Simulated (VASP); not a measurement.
# BaFeO3 (Pm-3m) in VASP: notebook, part 2 of 2

VASP 6.6.1. Earlier steps stand in the parts before.

## (3) Electric field gradients, PBE, collinear spin, typed start

File INCAR:

```
ALGO = Normal
EDIFF = 1E-8
ENCUT = 520
GGA = PE
ISIF = 2
ISMEAR = -1
ISPIN = 2
LASPH = T
LCHARG = F
LEFG = T
LMAXMIX = 4
LORBIT = 11
LREAL = F
LWAVE = F
MAGMOM = 0 3 0 0 0
NBANDS = 30
NELM = 150
PREC = Accurate
SIGMA = 0.03
```

File KPOINTS:

```
k-points
0
Gamma
  7 7 7
```

File POSCAR:

```
BaFeO3
1.0
    4.0200000000      0.0000000000      0.0000000000
    0.0000000000      4.0200000000      0.0000000000
    0.0000000000      0.0000000000      4.0200000000
Ba Fe O
1 1 3
Direct
    0.0000000000      0.0000000000      0.0000000000
    0.5000000000      0.5000000000      0.5000000000
    0.5000000000      0.5000000000      0.0000000000
    0.0000000000      0.5000000000      0.5000000000
    0.5000000000      0.0000000000      0.5000000000
```

Potentials or basis: VASP PAW PBE potentials, release 64 (Ba_sv, Fe, O).

Launch:

```bash
cat potpaw_PBE.64/Ba_sv/POTCAR potpaw_PBE.64/Fe/POTCAR potpaw_PBE.64/O/POTCAR > POTCAR
mpirun -np 1 vasp_std > vasp.out
```

OUTCAR:

```text
EDIFF = 1E-8
   ENCUT = 520
   GGA = PE
   ISIF = 2
   ISMEAR = -1
   ISPIN = 2
   LASPH = T
   LORBIT = 11
   LREAL = F
   NELM = 150
   PREC = Accurate

 ion  position               nearest neighbor table
   1  0.000  0.000  0.000-   3 2.84   4 2.84   5 2.84   4 2.84   5 2.84   3 2.84   4 2.84   4 2.84
                             3 2.84   5 2.84   5 2.84   3 2.84   2 3.48   2 3.48   2 3.48   2 3.48
   2  0.500  0.500  0.500-   3 2.01   4 2.01   5 2.01   3 2.01   5 2.01   4 2.01   1 3.48   1 3.48
                             1 3.48   1 3.48   1 3.48   1 3.48   1 3.48   1 3.48
   3  0.500  0.500  0.000-   2 2.01   2 2.01   1 2.84   1 2.84   1 2.84   1 2.84
   4  0.000  0.500  0.500-   2 2.01   2 2.01   1 2.84   1 2.84   1 2.84   1 2.84
   5  0.500  0.000  0.500-   2 2.01   2 2.01   1 2.84   1 2.84   1 2.84   1 2.84

  LATTYP: Found a simple cubic cell.
 ALAT       =     4.0200000000

  Lattice vectors:

 A1 = (   4.0200000000,   0.0000000000,   0.0000000000)
 A2 = (   0.0000000000,   4.0200000000,   0.0000000000)
 A3 = (   0.0000000000,   0.0000000000,   4.0200000000)

Analysis of symmetry for initial positions (statically):
=====================================================================
 Subroutine PRICEL returns:
 Original cell was already a primitive cell.

 Routine SETGRP: Setting up the symmetry group for a
 simple cubic supercell.

 Subroutine GETGRP returns: Found 48 space group operations
 (whereof 48 operations were pure point group operations)
 out of a pool of 48 trial point group operations.

The static configuration has the point symmetry O_h .

Analysis of symmetry for dynamics (positions and initial velocities):
=====================================================================
 Subroutine PRICEL returns:
[... 1524 lines left out ...]
 POSITION                                       TOTAL-FORCE (eV/Angst)
 -----------------------------------------------------------------------------------
      0.00000      0.00000      0.00000         0.000000      0.000000      0.000000
      2.01000      2.01000      2.01000         0.000000      0.000000      0.000000
      2.01000      2.01000      0.00000         0.000000      0.000000      0.000000
      0.00000      2.01000      2.01000         0.000000      0.000000      0.000000
      2.01000      0.00000      2.01000         0.000000      0.000000      0.000000
 -----------------------------------------------------------------------------------
    total drift:                                0.000000      0.000000     -0.000000

  FREE ENERGIE OF THE ION-ELECTRON SYSTEM (eV)
  ---------------------------------------------------
  free  energy   TOTEN  =       -34.3638443557 eV

  energy  without entropy=      -34.3623626028  energy(sigma->0) =      -34.36310348

 Electric field gradients (V/A^2)
---------------------------------------------------------------------
 ion       V_xx      V_yy      V_zz      V_xy      V_xz      V_yz
---------------------------------------------------------------------
   1       0.000     0.000    -0.000     0.000     0.000     0.000
   2      -0.000    -0.000     0.000     0.000     0.000     0.000
   3     -60.928   -60.928   121.857     0.000    -0.000     0.000
   4     121.857   -60.928   -60.928     0.000    -0.000     0.000
   5     -60.928   121.857   -60.928     0.000     0.000     0.000
---------------------------------------------------------------------

 Electric field gradients after diagonalization (V/A^2)
 (convention: |V_zz| > |V_xx| > |V_yy|)
----------------------------------------------------------------------
 ion       V_xx      V_yy      V_zz     asymmetry (V_yy - V_xx)/ V_zz
----------------------------------------------------------------------
   1       0.000     0.000    -0.000       0.110
   2      -0.000    -0.000     0.000       0.025
   3     -60.928   -60.928   121.857       0.000
   4     -60.928   -60.928   121.857       0.000
   5     -60.928   -60.928   121.857       0.000
----------------------------------------------------------------------

           NMR quadrupolar parameters

 Cq : quadrupolar parameter    Cq=e*Q*V_zz/h
 eta: asymmetry parameters     (V_yy - V_xx)/ V_zz
 Q  : nuclear electric quadrupole moment in mb (millibarn)
----------------------------------------------------------------------
 ion       Cq(MHz)       eta       Q (mb)
----------------------------------------------------------------------
   1      -0.000       0.110       1.000
   2       0.000       0.025       1.000
   3       0.295       0.000       1.000
   4       0.295       0.000       1.000
   5       0.295       0.000       1.000
----------------------------------------------------------------------

 total charge

# of ion       s       p       d       tot
------------------------------------------
    1        2.005   5.646   0.305   7.956
    2        0.366   0.534   5.894   6.794
    3        1.569   3.374   0.000   4.943
    4        1.569   3.374   0.000   4.943
    5        1.569   3.374   0.000   4.943
--------------------------------------------------
tot          7.078  16.303   6.198  29.579

 magnetization (x)

# of ion       s       p       d       tot
------------------------------------------
    1        0.001   0.009   0.005   0.016
    2        0.022   0.019   3.104   3.146
    3        0.011   0.162   0.000   0.173
    4        0.011   0.162   0.000   0.173
    5        0.011   0.162   0.000   0.173
--------------------------------------------------
tot          0.056   0.515   3.109   3.680
```

Wall time 52 s (1 thread of Intel Xeon 6975P-C (Granite Rapids), shared host); peak memory 0.22 GiB.

Results:

```yaml
Free_energy: -34.3638 eV
Pressure: -4.3 GPa
Band_gap_on_the_k_mesh: none (metal or under the smearing width)
Net_moment: 3.86 μB per cell
Site_moments: Ba +0.02; Fe +3.15; O +0.17 μB
Valence_electrons_inside_the_program's_atomic_spheres: Ba 7.96; Fe 6.79; O 4.94
```

Levels at points of the mesh, in eV from the Fermi level:
Spin up:
```csv
k point,band 18,band 19,band 20,band 21,band 22,band 23
"(0.00, 0.00, 0.00)",-1.65,-0.79,-0.79,-0.79,4.81,4.81
```
Spin down:
| k point | band 14 | band 15 | band 16 | band 17 | band 18 | band 19 |
| --- | --- | --- | --- | --- | --- | --- |
| (0.00, 0.00, 0.00) | -0.46 | -0.46 | -0.46 | -0.34 | -0.34 | -0.34 |

Electric field gradients, principal values (V/Å²):
| atom | Vxx | Vyy | Vzz |
| --- | --- | --- | --- |
| 1 Ba | 0.000 | 0.000 | 0.000 |
| 2 Fe | 0.000 | 0.000 | 0.000 |
| 3 O | -60.928 | -60.928 | 121.857 |
| 4 O | -60.928 | -60.928 | 121.857 |
| 5 O | -60.928 | -60.928 | 121.857 |

Caveat: a cell with one magnetic atom can't hold antiferromagnetic order, which such compounds often take; semilocal functionals often make such compounds metallic where correlation or magnetic order opens a gap, which also shifts bond lengths. The run has no spin-orbit coupling, so splittings on Ba are missing.
